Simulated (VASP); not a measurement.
# Mg3Zn (P1) in VASP: single point with PBEsol

Aim: the single point of Mg3Zn with PBEsol.

Everything below comes from runs of VASP 6.6.1. Logs are shortened: lines on timing, memory, paths and dates and some standing lists are left out, and cuts for length are marked.

### Step 1. The cell of the first run

The typed cell holds 4 atoms: a = 4.293 Å, b = 4.377 Å, c = 4.292 Å, α = 86.57°, β = 91.00°, γ = 90.89°.

### Step 2. Single point, PBEsol

INCAR

```
SYSTEM = Mg3Zn
ALGO = Normal ; EDIFF = 1E-6
ENCUT = 600 ; GGA = PS
GGA_COMPAT = .False. ; ISIF = 2
ISMEAR = -1 ; LASPH = .True.
LCHARG = .True. ; LELF = .True.
LREAL = .False. ; LVHAR = .True.
LWAVE = .False. ; NBANDS = 17
NELM = 120 ; PREC = Accurate
SIGMA = 0.1
```

KPOINTS

```
k-points
0
Gamma
  4 4 4
  0 0 0
```

POSCAR

```
Mg3Zn
1.0
    4.2927300000     -0.0330200000     -0.0369900000
   -0.0330200000      4.3752200000      0.1296100000
   -0.0369900000      0.1296100000      4.2897400000
Mg Zn
3 1
Direct
    0.4954800000      0.4849600000      0.9941000000
    0.5072500000      0.9993000000      0.4965200000
    0.0011100000      0.5015000000      0.5050300000
    0.9964108479      0.9952279520      0.9846732071
```

Potentials or basis: VASP PAW PBE potentials, release 64 (Mg, Zn).

Launch:

```
> cat potpaw_PBE.64/Mg/POTCAR potpaw_PBE.64/Zn/POTCAR > POTCAR
> mpirun -np 1 vasp_std > vasp.out
```

OUTCAR:

```text
SYSTEM = Mg3Zn
   EDIFF = 1E-6
   ENCUT = 600
   GGA = PS
   ISIF = 2
   ISMEAR = -1
   LASPH = .True.
   LREAL = .False.
   NELM = 120
   PREC = Accurate

 ion  position               nearest neighbor table
   1  0.495  0.485  0.994-   2 2.94   3 2.96   4 3.01   2 3.01   3 3.04   3 3.06   4 3.06   4 3.08
                             3 3.08   2 3.10   4 3.12   2 3.21
   2  0.507  0.999  0.497-   1 2.94   4 2.94   1 3.01   3 3.03   3 3.05   4 3.06   3 3.06   4 3.07
                             4 3.08   1 3.10   3 3.12   1 3.21
   3  0.001  0.502  0.505-   4 2.93   1 2.96   4 3.01   2 3.03   1 3.04   2 3.05   1 3.06   2 3.06
                             4 3.07   1 3.08   2 3.12   4 3.24
   4  0.996  0.995  0.985-   3 2.93   2 2.94   1 3.01   3 3.01   2 3.06   1 3.06   2 3.07   3 3.07
                             1 3.08   2 3.08   1 3.12   3 3.24

  LATTYP: Found a triclinic cell.
 ALAT       =     4.2918569734
 B/A-ratio  =     1.0198997572
 C/A-ratio  =     1.0002701354
 COS(alpha) =     0.0154861198
 COS(beta)  =     0.0174624193
 COS(gamma) =     0.0598451791

  Lattice vectors:

 A1 = (  -0.0369900000,   0.1296100000,   4.2897400000)
 A2 = (  -0.0330200000,   4.3752200000,   0.1296100000)
 A3 = (  -4.2927300000,   0.0330200000,   0.0369900000)

Analysis of symmetry for initial positions (statically):
=====================================================================
 Subroutine PRICEL returns:
 Original cell was already a primitive cell.

 Routine SETGRP: Setting up the symmetry group for a
 triclinic supercell.

 Subroutine GETGRP returns: Found  1 space group operations
 (whereof  1 operations were pure point group operations)
 out of a pool of  2 trial point group operations.

The static configuration has the point symmetry C_1 .

Analysis of symmetry for dynamics (positions and initial velocities):
=====================================================================
 Subroutine PRICEL returns:
 Original cell was already a primitive cell.

 Routine SETGRP: Setting up the symmetry group for a
 triclinic supercell.

 Subroutine GETGRP returns: Found  1 space group operations
 (whereof  1 operations were pure point group operations)
 out of a pool of  2 trial point group operations.

The dynamic configuration has the point symmetry C_1 .

 Subroutine INISYM returns: Found  1 space group operations
 (whereof  1 operations are pure point group operations),
 and found     1 'primitive' translations

----------------------------------------------------------------------------------------

                                     Primitive cell

  volume of cell :      80.4859

  direct lattice vectors                    reciprocal lattice vectors
     4.292730000 -0.033020000 -0.036990000     0.232981939  0.001700335  0.001957606
    -0.033020000  4.375220000  0.129610000     0.001700335  0.228777100 -0.006897599
    -0.036990000  0.129610000  4.289740000     0.001957606 -0.006897599  0.233339645

  length of vectors
     4.293016356  4.377263885  4.291856973     0.232996367  0.228887373  0.233449779

  position of ions in fractional coordinates (direct lattice)
     0.495480000  0.484960000  0.994100000
     0.507250000  0.999300000  0.496520000
     0.001110000  0.501500000  0.505030000
     0.996410848  0.995227952  0.984673207

  ion indices of the primitive-cell ions
   primitive index   ion index
                 1           1
                 2           2
                 3           3
                 4           4

----------------------------------------------------------------------------------------

 KPOINTS: k-points

Automatic generation of k-mesh.
 Grid dimensions read from file:
 generate k-points for:    4    4    4

 Generating k-lattice:

  Cartesian coordinates                     Fractional coordinates (reciprocal lattice)
     0.058245485  0.000425084  0.000489402     0.250000000  0.000000000  0.000000000
     0.000425084  0.057194275 -0.001724400    -0.000000000  0.250000000 -0.000000000
     0.000489402 -0.001724400  0.058334911     0.000000000 -0.000000000  0.250000000

  Length of vectors
     0.058249092  0.057221843  0.058362445

  Shift w.r.t. Gamma in fractional coordinates (k-lattice)
     0.000000000  0.000000000  0.000000000

 Subroutine IBZKPT returns following result:
 ===========================================

 Found     36 irreducible k-points:

 Following reciprocal coordinates:
            Coordinates               Weight
  0.000000  0.000000  0.000000      1.000000
  0.250000  0.000000  0.000000      2.000000
  0.500000  0.000000  0.000000      1.000000
  0.000000  0.250000  0.000000      2.000000
  0.250000  0.250000  0.000000      2.000000
  0.500000  0.250000  0.000000      2.000000
[... 16 lines left out ...]
  0.000000 -0.250000  0.250000      2.000000
  0.250000 -0.250000  0.250000      2.000000
 [... further k-points ...]
   k-points           NKPTS =     36   k-points in BZ     NKDIM =     36   number of bands    NBANDS=     17
   number of dos      NEDOS =    301   number of ions     NIONS =      4
   total plane-waves  NPLWV =  46656
   dimension x,y,z NGX =    36 NGY =   36 NGZ =   36
   dimension x,y,z NGXF=    72 NGYF=   72 NGZF=   72
   ions per type =               3   1
   NGX,Y,Z   is equivalent  to a cutoff of  13.94, 13.67, 13.94 a.u.
   NGXF,Y,Z  is equivalent  to a cutoff of  27.88, 27.35, 27.89 a.u.
 SYSTEM =  Mg3Zn
   PREC   = accura    normal or accurate (medium, high low for compatibility)
   ISTART =      0    job   : 0-new  1-cont  2-samecut
   ICHARG =      2    charge: 1-file 2-atom 10-const
   ISPIN  =      1    spin polarized calculation?
   LNONCOLLINEAR =      F non collinear calculations
   LSORBIT =      F    spin-orbit coupling
   LASPH  =      T    aspherical Exc in radial PAW
   ENCUT  =  600.0 eV  44.10 Ry    6.64 a.u.   8.57  8.74  8.57*2*pi/ulx,y,z
   NELM   =    120;   NELMIN=  2; NELMDL= -5     # of ELM steps
   EDIFF  = 0.1E-05   stopping-criterion for ELM
   LREAL  =      F    real-space projection
   EDIFFG = 0.1E-04   stopping-criterion for IOM
   NSW    =      0    number of steps for IOM
   IBRION =     -1    ionic relax: 0-MD 1-quasi-New 2-CG
   NFREE  =      0    steps in history (QN), initial steepest desc. (CG)
   ISIF   =      2    stress and relaxation
   ISYM   =      2    0-nonsym 1-usesym 2-fastsym
   POTIM  = 0.5000    time-step for ionic-motion
   TEBEG  =    0.0;   TEEND  =   0.0 temperature during run
   PSTRESS=    0.0 pullay stress
   NELECT =      18.0000    total number of electrons
   NUPDOWN=      -1.0000    fix difference up-down
   EMIN   =  10.00;   EMAX   =-10.00  energy-range for DOS
   EFERMI =   0.00;   METHOD = LEGACY
   ISMEAR =    -1;   SIGMA  =   0.10  broadening in eV -4-tet -1-fermi 0-gaus
   EFERMI_NEDOS =   21; number of points for ismear=-14 and -15
   IALGO  =     38    algorithm
   IMIX   =      4    mixing-type and parameters
     AMIX     =   0.40;   BMIX     =  1.00
     AMIX_MAG =   1.60;   BMIX_MAG =  1.00
  volume/ion in A,a.u.               =      20.12       135.79
  Fermi-wavevector in a.u.,A,eV,Ry     =   0.993709  1.877837 13.435168  0.987457
  Thomas-Fermi vector in A             =   2.125609
   LORBIT       =      0    0 simple, 1 ext, 2 COOP (PROOUT), +10 PAW based schemes
   GGA     = PS    functional components
   LHFCALC =     F    Hartree Fock is set to
   AEXX    =    0.0000 exact exchange contribution
   IVDW    =     0    specifies the selected vdW correction
   LEPSILON=     F    determine dielectric tensor
   LRPA    =     F    only Hartree local field effects (RPA)
 non-spin polarized calculation
  energy-cutoff  :      600.00
  volume of cell :       80.49
 maximum number of plane-waves:      2702
 NGX is ok and might be reduce to    36
   NGX = 17   NGY = 17   NGZ = 17

 number of electron      18.0000008 magnetization

 Free energy of the ion-electron system (eV)
  ---------------------------------------------------
  ext. energy  EPLUGINS =         0.00000000
  ---------------------------------------------------
  free energy    TOTEN  =        -6.84613702 eV

  energy without entropy =       -6.79697198  energy(sigma->0) =       -6.82155450

 E-fermi :   2.9062     XC(G=0):  -9.2856

 val. band max:        2.8166568441   @ k =   0.2500   0.5000   0.5000
 cond. band min:       2.9963023340   @ k =   0.2500   0.5000   0.2500
 fundamental gap:      0.1796454899
 Fermi energy:         2.9061583833

 k-point     1 :       0.0000    0.0000    0.0000
  band No.  band energies     occupation
      1      -4.9978      2.00000
      2      -4.3438      2.00000
      3      -4.3389      2.00000
      4      -4.2834      2.00000
      5      -4.2782      2.00000
      6      -4.2740      2.00000
[... 9 lines left out ...]
     16       9.9130      0.00000
     17      10.1419      0.00000

 k-point     2 :       0.2500    0.0000    0.0000
  band No.  band energies     occupation
      1      -4.5178      2.00000
      2      -4.3341      2.00000
      3      -4.3005      2.00000
      4      -4.2934      2.00000
      5      -4.2828      2.00000
      6      -4.2745      2.00000
[... 9 lines left out ...]
     16       8.9339      0.00000
     17       9.7627      0.00000

 k-point     3 :       0.5000    0.0000    0.0000
  band No.  band energies     occupation
      1      -4.3324      2.00000
      2      -4.3272      2.00000
      3      -4.3118      2.00000
      4      -4.3049      2.00000
      5      -4.2719      2.00000
      6      -3.1616      2.00000
[... 392 lines left out ...]
 k-point    23 :       0.0000   -0.2500    0.2500
  band No.  band energies     occupation
      1      -4.3476      2.00000
      2      -4.3158      2.00000
      3      -4.3003      2.00000
      4      -4.2905      2.00000
      5      -4.2852      2.00000
      6      -3.9168      2.00000
[... 9 lines left out ...]
     16       8.7250      0.00000
     17       9.3806      0.00000

 k-point    24 :       0.2500   -0.2500    0.2500
  band No.  band energies     occupation
      1      -4.3382      2.00000
      2      -4.3149      2.00000
      3      -4.3083      2.00000
      4      -4.2878      2.00000
      5      -4.2857      2.00000
      6      -3.4200      2.00000
[... 9 lines left out ...]
     16       9.2477      0.00000
     17      10.6873      0.00000

 [... further k-points ...]

------------------------ aborting loop because EDIFF is reached ----------------------------------------

  FORCE on cell =-STRESS in cart. coord.  units (eV):
  Direction    XX          YY          ZZ          XY          YZ          ZX
  --------------------------------------------------------------------------------------
  -------------------------------------------------------------------------------------
  Total       -0.4418592     -0.2817726     -0.3511259      0.2368485     -0.9780727      0.3318059
  in kB       -8.7957886     -5.6090533     -6.9896233      4.7147811    -19.4698235      6.6050326
  external PRESSURE =      -7.1314884 kB  Pullay stress =       0.0000000 kB

 VOLUME and BASIS-vectors are now :
 -----------------------------------------------------------------------------
  energy-cutoff  :      600.00
  volume of cell :       80.49
      direct lattice vectors                 reciprocal lattice vectors
     4.292730000 -0.033020000 -0.036990000     0.232981939  0.001700335  0.001957606
    -0.033020000  4.375220000  0.129610000     0.001700335  0.228777100 -0.006897599
    -0.036990000  0.129610000  4.289740000     0.001957606 -0.006897599  0.233339645

 POSITION                                       TOTAL-FORCE (eV/Angst)
 -----------------------------------------------------------------------------------
      2.07418      2.23429      4.30896         0.064476      0.158644      0.084903
      2.12612      4.41976      2.24070        -0.094734     -0.115645     -0.033955
     -0.03048      2.25959      2.23141        -0.018814      0.003463     -0.175331
      4.20804      4.44906      4.31613         0.049072     -0.046462      0.124383
 -----------------------------------------------------------------------------------
    total drift:                               -0.000296     -0.000764     -0.000495

  FREE ENERGIE OF THE ION-ELECTRON SYSTEM (eV)
  ---------------------------------------------------
  free  energy   TOTEN  =        -6.8461370234 eV

  energy  without entropy=       -6.7969719840  energy(sigma->0) =       -6.82155450
```

It took 30 s on 1 thread of Intel Xeon (Emerald Rapids), shared host; peak memory 0.24 GiB.

Results:

```
Free energy            : -6.8461 eV
Pressure               : -0.7 GPa
Largest force          : 0.191 eV/Å
Band gap on the k mesh : zero (bands 9 and 10 overlap by 3.23 eV)
```

Forces on the atoms (eV/Å):
```
Mg   0.064  0.159  0.085
Mg  -0.095 -0.116 -0.034
Mg  -0.019  0.003 -0.175
Zn   0.049 -0.046  0.124
```

Levels at points of the mesh, in eV from the Fermi level:
```
           k point  band 5  band 6  band 7  band 8  band 9  band 10  band 11  band 12  band 13  band 14
(0.00, 0.00, 0.00)   -7.18   -7.18   -0.59   -0.40   -0.34    -0.29     1.50     1.70     6.24     6.79
(0.50, 0.00, 0.00)   -7.18   -6.07   -5.54    1.02    1.37     1.66     1.73     2.07     2.57     2.96
(0.00, 0.50, 0.00)   -7.19   -6.14   -5.61    1.15    1.26     1.67     1.89     1.93     2.86     3.07
(0.50, 0.50, 0.00)   -7.14   -4.63   -3.69   -3.58   -3.38     2.69     3.24     3.62     4.02     4.78
(0.00, 0.00, 0.50)   -7.18   -6.07   -5.51    0.95    1.29     1.52     1.78     2.02     2.80     2.95
(0.50, 0.00, 0.50)   -7.14   -4.56   -3.62   -3.50   -3.29     2.50     3.05     3.42     3.81     4.50
(0.00, 0.50, 0.50)   -7.14   -4.67   -3.85   -3.42   -3.31     2.69     3.40     3.72     4.28     4.44
(0.50, 0.50, 0.50)   -7.14   -3.25   -2.28   -2.11   -1.87    -1.85    -1.19    -0.80    -0.55    11.50
```

Caveat: the k points lie up to 0.37 Å⁻¹ apart, too coarse for converged energies and pressures of a metal; the PAW data sets were made with another functional, which shifts forces and pressure a little.

The gap in the log of VASP goes by the Fermi energy; the results here count the filled bands.